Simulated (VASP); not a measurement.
# AlAs: a GW gap and what it depends on, part 3 of 3

Aim: test the GW correction to the gap of AlAs. The starting structure is a measured crystal structure from the Crystallography Open Database. Cell and atoms stay as given.

VASP 6.6.1.

Results so far: G0W0 (response cutoff 100 eV, 4×4×4 mesh) 1.86 eV; G0W0 (response cutoff 160 eV, 4×4×4 mesh) 1.96 eV; G0W0 (response cutoff 240 eV, 4×4×4 mesh) 2.02 eV; GW0 with iterated eigenvalues (response cutoff 160 eV, 4×4×4 mesh) 2.09 eV; G0W0 (response cutoff 100 eV, 6×6×6 mesh) 1.91 eV.

## Step 7: G0W0 (response cutoff 100 eV, 4×4×4 mesh, 12 empty bands)

Level of this step: G0W0 on LDA; plane waves and PAW (As_GW, Al_GW) (VASP).

It reads the orbitals and their derivatives (WAVECAR and WAVEDER) of a run with the empty bands, which follows a ground-state run; neither is shown.

Input file INCAR:

```
SYSTEM = AlAs
PREC = Accurate
ENCUT = 300
ISMEAR = 0
SIGMA = 0.01
LREAL = .FALSE.
GGA = CA
NBANDS = 16
ALGO = EVGW0
NELMGW = 1
ENCUTGW = 100
NOMEGA = 40
PRECFOCK = Fast
NBANDSGW = 16
LWAVE = .FALSE.
LCHARG = .FALSE.
```

Input file POSCAR:

```
AlAs
1.0
    0.0000000000      2.8304000000      2.8304000000
    2.8304000000      0.0000000000      2.8304000000
    2.8304000000      2.8304000000      0.0000000000
As Al
1 1
Direct
    0.7500000000      0.7500000000      0.7500000000
    0.0000000000      0.0000000000      0.0000000000
```

Input file KPOINTS:

```
Automatic mesh
0
Gamma
4 4 4
0 0 0
```

PAW data sets: As_GW and Al_GW (LDA family, release 64).

Command:

```
$ mpirun -np 8 vasp_std
```

The log of the run:

```text
[banner, memory and clock lines left out]
running    8 mpi-ranks, on    1 nodes
[...]
[... a notice as in an earlier step ...]

 [... a notice as in an earlier step ...]

 LDA part: xc-table for (Slater(with rela. corr.)+CA(PZ))
 , standard interpolation
 found WAVECAR, reading the header
 POSCAR, INCAR and KPOINTS ok, starting setup
[...]
reading WAVECAR
 the WAVECAR file was read successfully
 initial charge from wavefunction
 available memory per node:     31.89 GB, setting MAXMEM to     32653

 The Fermi energy was updated, please check that it is located mid-gap
 values below the HOMO (VB) or above the LUMO (CB) will cause erroneous energies
 E-fermi :   4.0754

 calculate exact exchange contribution
 the WAVEDER file was read successfully
energies w=
    0.000    0.000    0.550    0.000    1.097    0.000    1.637    0.000
    2.169    0.000    2.690    0.000    3.200    0.000    3.698    0.000
    4.185    0.000    4.662    0.000    5.132    0.000    5.594    0.000
[...]
total number of BLAS operations          5.08 Gflops
NQ=   4    0.2500    0.2500    0.0000,
|.........|.........|.........|.........|.........|.........|.........|.........
 performed         78000 updates of chi_q(r,r)
 total number of BLAS operations          7.09 Gflops
NQ=   5    0.5000    0.2500    0.0000,
|.........|.........|.........|.........|.........|.........|.........|.........
 performed        113000 updates of chi_q(r,r)
 total number of BLAS operations         10.19 Gflops
NQ=   6   -0.2500    0.2500    0.0000,
|.........|.........|.........|.........|.........|.........|.........|.........
 performed        144000 updates of chi_q(r,r)
 total number of BLAS operations         12.58 Gflops
NQ=   7    0.5000    0.5000    0.0000,
|.........|.........|.........|.........|.........|.........|.........|.........
 performed        161000 updates of chi_q(r,r)
 total number of BLAS operations         14.20 Gflops
NQ=   8   -0.2500    0.5000    0.2500,
|.........|.........|.........|.........|.........|.........|.........|.........
 performed        184000 updates of chi_q(r,r)
 total number of BLAS operations         16.40 Gflops
 resolving degeneracies of screened two electron integrals

 calculate QP shifts <psi_nk| G(iteration)W_0 |psi_nk>: iteration 1
 entering main loop
```

Elapsed: 2.2 s, on 8 MPI ranks of Intel Xeon 6975P-C (Granite Rapids), shared host; peak memory 0.95 GiB; 13 s of CPU time.

Parts of OUTCAR (step 7):

```text
 QP shifts <psi_nk| G(iteration)W_0 |psi_nk>: iteration 1
 for sc-GW calculations column KS-energies equals QP-energies in previous step
 and V_xc(KS)=  KS-energies - (<T + V_ion + V_H > + <T+V_H+V_ion>^1  + <V_x>^1)
 k-point   1 :       0.0000    0.0000    0.0000
  band No.  KS-energies  QP-energies   sigma(KS)   V_xc(KS)     V^pw_x(r,r')   Z            occupation Imag(sigma)
      1      -8.4758      -8.3351     -10.9394     -11.1550     -17.8924       0.6524       2.0000       1.3645
      2       3.4242       3.8906     -10.9098     -11.5145     -13.2710       0.7713       2.0000       0.0921
      3       3.4242       3.8906     -10.9098     -11.5145     -13.2710       0.7713       2.0000       0.0921
      4       3.4242       3.8906     -10.9098     -11.5145     -13.2710       0.7713       2.0000       0.0921
      5       5.2815       6.7006      -8.5175     -10.3367      -5.5777       0.7800       0.0000      -0.0951
      6       7.6373       8.7835      -7.9110      -9.4085      -4.5444       0.7654       0.0000      -0.1282
      7       7.6373       8.7835      -7.9110      -9.4085      -4.5444       0.7654       0.0000      -0.1282
      8       7.6373       8.7835      -7.9110      -9.4085      -4.5444       0.7654       0.0000      -0.1282
    ...

[... 1 part as in an earlier step ...]

[... 2 further parts left out ...]
[key lines of the parts left out:]
E-fermi :   4.0754
```

G0W0 (response cutoff 100 eV, 4×4×4 mesh, 12 empty bands): the quasiparticle gap on this mesh is 1.663 eV, +0.360 eV from the LDA gap on the same points, with 16 bands.

## Step 8: The runs compared

```
                                                               run  LDA gap on the mesh (eV)  GW gap (eV)  correction (eV)  bands
                         G0W0 (response cutoff 100 eV, 4×4×4 mesh)                     1.302        1.856            0.553    104
                         G0W0 (response cutoff 160 eV, 4×4×4 mesh)                     1.302        1.963             0.66    216
                         G0W0 (response cutoff 240 eV, 4×4×4 mesh)                     1.302         2.02            0.717    384
GW0 with iterated eigenvalues (response cutoff 160 eV, 4×4×4 mesh)                     1.302        2.086            0.783    216
                         G0W0 (response cutoff 100 eV, 6×6×6 mesh)                     1.335        1.907            0.572    104
         G0W0 (response cutoff 100 eV, 4×4×4 mesh, 12 empty bands)                     1.302        1.663             0.36     16
```

## Step 9: Outcome

```json
{
  "gap, G0W0 (response cutoff 100 eV, 4×4×4 mesh)": "1.856 eV",
  "gap, G0W0 (response cutoff 160 eV, 4×4×4 mesh)": "1.963 eV",
  "gap, G0W0 (response cutoff 240 eV, 4×4×4 mesh)": "2.020 eV",
  "gap, GW0 with iterated eigenvalues (response cutoff 160 eV, 4×4×4 mesh)": "2.086 eV",
  "gap, G0W0 (response cutoff 100 eV, 6×6×6 mesh)": "1.907 eV",
  "gap, G0W0 (response cutoff 100 eV, 4×4×4 mesh, 12 empty bands)": "1.663 eV"
}
```

In words: The correction to the LDA gap of AlAs is +0.553 eV at a response cutoff of 100 eV, +0.660 eV at a response cutoff of 160 eV, +0.717 eV at a response cutoff of 240 eV. The number of bands rises with the cutoff. On a 6×6×6 mesh in place of 4×4×4 the correction is +0.572 eV against +0.553 eV. The quasiparticle gap is indirect in all runs, and the LDA gap on the same mesh may lie between other points, in which case the correction mixes two transitions. Iterating the eigenvalues in G raises the gap by +0.123 eV. With 12 empty bands alone, a slip made on purpose, the correction is +0.360 eV against +0.553 eV. Errors of the two band edges can cancel in a gap, so a value close to the better runs would prove nothing. From a response cutoff of 160 to 240 eV the correction still moves by +0.057 eV, so cutoff and bands aren't shown to be converged. The LDA gap along the bands, from another run on this structure, is 1.333 eV. On the 4×4×4 mesh it is 1.302 eV, lower, since the two runs differ in mesh, cutoff and data sets. On the 6×6×6 mesh it is 1.335 eV, so this mesh comes close to the edges. Further runs on this material are not shown.

[Lines on the potential files, build, host, timing and source positions are cut from VASP's logs without a mark.]

[Logs are printed without paths, hosts, clocks, repeated set-up lines and the standing remarks that a program may print on its own settings, such as how far it seeks lower states.]

[Hosts, paths, dates, database ids (printed as entryN), source tags and the programs' standing remarks are cut or masked in the printed files.]
